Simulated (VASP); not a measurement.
# InRh (Pm-3m) in VASP: further runs, part 2 of 2

VASP 6.6.1. The steps go on from the part before.

## Step 3: Single point, r2SCAN

This run uses another cell than the first one, of 15.48 Å³/atom, 0.940 times its volume.

File POSCAR:

```
InRh
1.0
    3.1402017800      0.0000000000      0.0000000000
    0.0000000000      3.1402017800      0.0000000000
    0.0000000000      0.0000000000      3.1402017800
In Rh
1 1
Direct
    0.5000000000      0.5000000000      0.5000000000
    0.0000000000      0.0000000000      0.0000000000
```

File INCAR.step1:

```
SYSTEM = InRh
ALGO = Normal
EDIFF = 1E-5
ENCUT = 580
GGA = PE
GGA_COMPAT = .FALSE.
ISMEAR = -1
LASPH = .TRUE.
LCHARG = .FALSE.
LREAL = .FALSE.
LWAVE = .TRUE.
NBANDS = 22
NELM = 120
PREC = Accurate
SIGMA = 0.1
```

File INCAR.step2:

```
SYSTEM = InRh
ALGO = Normal
EDIFF = 1E-6
ENCUT = 580
GGA_COMPAT = .FALSE.
ISIF = 2
ISMEAR = -1
ISTART = 1
LASPH = .TRUE.
LCHARG = .TRUE.
LELF = .TRUE.
LMIXTAU = .TRUE.
LREAL = .FALSE.
LVHAR = .TRUE.
LWAVE = .FALSE.
METAGGA = R2SCAN
NBANDS = 22
NELM = 120
PREC = Accurate
SIGMA = 0.1
```

File KPOINTS:

```
k-points
0
G
  10 10 10
  0 0 0
```

Potentials or basis: VASP PAW PBE potentials, release 64 (In_d, Rh_sv_GW).

Command:

```console
cat potpaw_PBE.64/In_d/POTCAR potpaw_PBE.64/Rh_sv_GW/POTCAR > POTCAR
cp INCAR.step1 INCAR
mpirun -np 1 vasp_std > vasp.out
cp INCAR.step2 INCAR
mpirun -np 1 vasp_std > vasp.out
```

OUTCAR:

```text
SYSTEM = InRh
   EDIFF = 1E-6
   ENCUT = 580
   ISIF = 2
   ISMEAR = -1
   ISTART = 1
   LASPH = .TRUE.
   LREAL = .FALSE.
   METAGGA = R2SCAN
   NELM = 120
   PREC = Accurate

 ion  position               nearest neighbor table
   1  0.500  0.500  0.500-   2 2.72   2 2.72   2 2.72   2 2.72   2 2.72   2 2.72   2 2.72   2 2.72

   2  0.000  0.000  0.000-   1 2.72   1 2.72   1 2.72   1 2.72   1 2.72   1 2.72   1 2.72   1 2.72

  LATTYP: Found a simple cubic cell.
 ALAT       =     3.1402017800

  Lattice vectors:

 A1 = (   3.1402017800,   0.0000000000,   0.0000000000)
 A2 = (   0.0000000000,   3.1402017800,   0.0000000000)
 A3 = (   0.0000000000,   0.0000000000,   3.1402017800)

Analysis of symmetry for initial positions (statically):
=====================================================================
 Subroutine PRICEL returns:
 Original cell was already a primitive cell.

 Routine SETGRP: Setting up the symmetry group for a
 simple cubic supercell.

 Subroutine GETGRP returns: Found 48 space group operations
[... 9 lines left out ...]

 Routine SETGRP: Setting up the symmetry group for a
 simple cubic supercell.

 Subroutine GETGRP returns: Found 48 space group operations
[... 11 lines left out ...]
                                     Primitive cell

  volume of cell :      30.9651

  direct lattice vectors                    reciprocal lattice vectors
     3.140201780  0.000000000  0.000000000     0.318450874  0.000000000  0.000000000
     0.000000000  3.140201780  0.000000000     0.000000000  0.318450874  0.000000000
     0.000000000  0.000000000  3.140201780     0.000000000  0.000000000  0.318450874

  length of vectors
     3.140201780  3.140201780  3.140201780     0.318450874  0.318450874  0.318450874

  position of ions in fractional coordinates (direct lattice)
     0.500000000  0.500000000  0.500000000
     0.000000000  0.000000000  0.000000000

  ion indices of the primitive-cell ions
   primitive index   ion index
                 1           1
                 2           2

----------------------------------------------------------------------------------------

 KPOINTS: k-points

Automatic generation of k-mesh.
 Grid dimensions read from file:
 generate k-points for:   10   10   10

 Generating k-lattice:

  Cartesian coordinates                     Fractional coordinates (reciprocal lattice)
     0.031845087  0.000000000  0.000000000     0.100000000  0.000000000  0.000000000
     0.000000000  0.031845087  0.000000000     0.000000000  0.100000000  0.000000000
     0.000000000  0.000000000  0.031845087     0.000000000  0.000000000  0.100000000

  Length of vectors
     0.031845087  0.031845087  0.031845087

  Shift w.r.t. Gamma in fractional coordinates (k-lattice)
     0.000000000  0.000000000  0.000000000

 Subroutine IBZKPT returns following result:
 ===========================================

 Found     56 irreducible k-points:

 Following reciprocal coordinates:
            Coordinates               Weight
  0.000000  0.000000  0.000000      1.000000
  0.100000  0.000000  0.000000      6.000000
  0.200000  0.000000  0.000000      6.000000
  0.300000  0.000000  0.000000      6.000000
  0.400000  0.000000  0.000000      6.000000
  0.500000  0.000000  0.000000      3.000000
[... 16 lines left out ...]
  0.200000  0.100000  0.100000     24.000000
  0.300000  0.100000  0.100000     24.000000
 [... further k-points ...]
   k-points           NKPTS =     56   k-points in BZ     NKDIM =     56   number of bands    NBANDS=     22
   number of dos      NEDOS =    301   number of ions     NIONS =      2
   total plane-waves  NPLWV =  21952
   dimension x,y,z NGX =    28 NGY =   28 NGZ =   28
   dimension x,y,z NGXF=    56 NGYF=   56 NGZF=   56
   ions per type =               1   1
   NGX,Y,Z   is equivalent  to a cutoff of  14.82, 14.82, 14.82 a.u.
   NGXF,Y,Z  is equivalent  to a cutoff of  29.65, 29.65, 29.65 a.u.
 SYSTEM =  InRh
   PREC   = accura    normal or accurate (medium, high low for compatibility)
   ISTART =      1    job   : 0-new  1-cont  2-samecut
   ICHARG =      0    charge: 1-file 2-atom 10-const
   ISPIN  =      1    spin polarized calculation?
   LNONCOLLINEAR =      F non collinear calculations
   LSORBIT =      F    spin-orbit coupling
   LASPH  =      T    aspherical Exc in radial PAW
   ENCUT  =  580.0 eV  42.63 Ry    6.53 a.u.   6.17  6.17  6.17*2*pi/ulx,y,z
   NELM   =    120;   NELMIN=  2; NELMDL=  0     # of ELM steps
   EDIFF  = 0.1E-05   stopping-criterion for ELM
   LREAL  =      F    real-space projection
   EDIFFG = 0.1E-04   stopping-criterion for IOM
   NSW    =      0    number of steps for IOM
   IBRION =     -1    ionic relax: 0-MD 1-quasi-New 2-CG
   NFREE  =      0    steps in history (QN), initial steepest desc. (CG)
   ISIF   =      2    stress and relaxation
   ISYM   =      2    0-nonsym 1-usesym 2-fastsym
   POTIM  = 0.5000    time-step for ionic-motion
   TEBEG  =    0.0;   TEEND  =   0.0 temperature during run
   PSTRESS=    0.0 pullay stress
   NELECT =      30.0000    total number of electrons
   NUPDOWN=      -1.0000    fix difference up-down
   EMIN   =  10.00;   EMAX   =-10.00  energy-range for DOS
   EFERMI =   0.00;   METHOD = LEGACY
   ISMEAR =    -1;   SIGMA  =   0.10  broadening in eV -4-tet -1-fermi 0-gaus
   EFERMI_NEDOS =   21; number of points for ismear=-14 and -15
   IALGO  =     38    algorithm
   IMIX   =      4    mixing-type and parameters
     AMIX     =   0.40;   BMIX     =  1.00
     AMIX_MAG =   1.60;   BMIX_MAG =  1.00
  volume/ion in A,a.u.               =      15.48       104.48
  Fermi-wavevector in a.u.,A,eV,Ry     =   1.619911  3.061187 35.703186  2.624110
  Thomas-Fermi vector in A             =   2.713935
   LORBIT       =      0    0 simple, 1 ext, 2 COOP (PROOUT), +10 PAW based schemes
   METAGGA = R2SCAN    functional components
   LHFCALC =     F    Hartree Fock is set to
   AEXX    =    0.0000 exact exchange contribution
   IVDW    =     0    specifies the selected vdW correction
   LEPSILON=     F    determine dielectric tensor
   LRPA    =     F    only Hartree local field effects (RPA)
 non-spin polarized calculation
  energy-cutoff  :      580.00
  volume of cell :       30.97
 maximum number of plane-waves:      1021
 NGX is ok and might be reduce to    28
   NGX = 13   NGY = 13   NGZ = 13

 number of electron      30.0000016 magnetization

 Free energy of the ion-electron system (eV)
  ---------------------------------------------------
  ext. energy  EPLUGINS =         0.00000000
  ---------------------------------------------------
  free energy    TOTEN  =       -46.79316806 eV

  energy without entropy =      -46.76100891  energy(sigma->0) =      -46.77708849

 E-fermi :  11.9991     XC(G=0): -14.2727

 val. band max:       11.9628718894   @ k =   0.4000   0.4000   0.0000
 cond. band min:      12.0011565835   @ k =   0.5000   0.4000   0.2000
 fundamental gap:      0.0382846941
 Fermi energy:        11.9991165817

 k-point     1 :       0.0000    0.0000    0.0000
  band No.  band energies     occupation
      1     -68.6254      2.00000
      2     -35.7483      2.00000
      3     -35.7483      2.00000
      4     -35.7483      2.00000
      5      -3.8199      2.00000
      6      -3.8199      2.00000
[... 14 lines left out ...]
     21      24.5548      0.00000
     22      28.7905      0.00000

 k-point     2 :       0.1000    0.0000    0.0000
  band No.  band energies     occupation
      1     -68.6248      2.00000
      2     -35.7566      2.00000
      3     -35.7473      2.00000
      4     -35.7473      2.00000
      5      -3.8099      2.00000
      6      -3.7704      2.00000
[... 14 lines left out ...]
     21      25.8712      0.00000
     22      28.7195      0.00000

 k-point     3 :       0.2000    0.0000    0.0000
  band No.  band energies     occupation
      1     -68.6234      2.00000
      2     -35.7800      2.00000
      3     -35.7456      2.00000
      4     -35.7456      2.00000
      5      -3.7836      2.00000
      6      -3.6413      2.00000
[... 14 lines left out ...]
     21      28.5548      0.00000
     22      28.7513      0.00000
[... 476 lines left out ...]
 k-point    23 :       0.2000    0.1000    0.1000
  band No.  band energies     occupation
      1     -68.6223      2.00000
      2     -35.7782      2.00000
      3     -35.7537      2.00000
      4     -35.7532      2.00000
      5      -3.7090      2.00000
      6      -3.6009      2.00000
[... 14 lines left out ...]
     21      27.7616      0.00000
     22      27.9529      0.00000

 k-point    24 :       0.3000    0.1000    0.1000
  band No.  band energies     occupation
      1     -68.6206      2.00000
      2     -35.8067      2.00000
      3     -35.7514      2.00000
      4     -35.7512      2.00000
      5      -3.6810      2.00000
      6      -3.4404      2.00000
[... 14 lines left out ...]
     21      26.3099      0.00000
     22      27.3154      0.00000

 [... further k-points ...]
[... 5 lines left out ...]
  --------------------------------------------------------------------------------------
  -------------------------------------------------------------------------------------
  Total        2.3754249      2.3754249      2.3754249     -0.0000000     -0.0000000      0.0000000
  in kB      122.9077380    122.9077380    122.9077380     -0.0000000     -0.0000000      0.0000000
  external PRESSURE =     122.9077380 kB  Pullay stress =       0.0000000 kB

 VOLUME and BASIS-vectors are now :
 -----------------------------------------------------------------------------
  energy-cutoff  :      580.00
  volume of cell :       30.97
      direct lattice vectors                 reciprocal lattice vectors
     3.140201780  0.000000000  0.000000000     0.318450874  0.000000000  0.000000000
     0.000000000  3.140201780  0.000000000     0.000000000  0.318450874  0.000000000
     0.000000000  0.000000000  3.140201780     0.000000000  0.000000000  0.318450874

 POSITION                                       TOTAL-FORCE (eV/Angst)
 -----------------------------------------------------------------------------------
      1.57010      1.57010      1.57010         0.000000      0.000000      0.000000
      0.00000      0.00000      0.00000         0.000000      0.000000      0.000000
 -----------------------------------------------------------------------------------
    total drift:                                0.000000      0.000000      0.000000

  FREE ENERGIE OF THE ION-ELECTRON SYSTEM (eV)
  ---------------------------------------------------
  free  energy   TOTEN  =       -46.7931680578 eV

  energy  without entropy=      -46.7610089123  energy(sigma->0) =      -46.77708849
```

It took 1.7 min on 1 thread of Intel Xeon 6975P-C (Granite Rapids), shared host; peak memory 0.22 GiB.

Results:

```yaml
Free_energy: -46.7932 eV
Pressure: 12.3 GPa
Band_gap_on_the_k_mesh: zero (band 15 reaches 13.80 eV, above the bottom of band 16 at 11.40 eV)
```

Caveat: the PAW data sets were made with another functional, which shifts forces and pressure a little; spin-orbit coupling is left out, which moves the levels of the heavy elements.
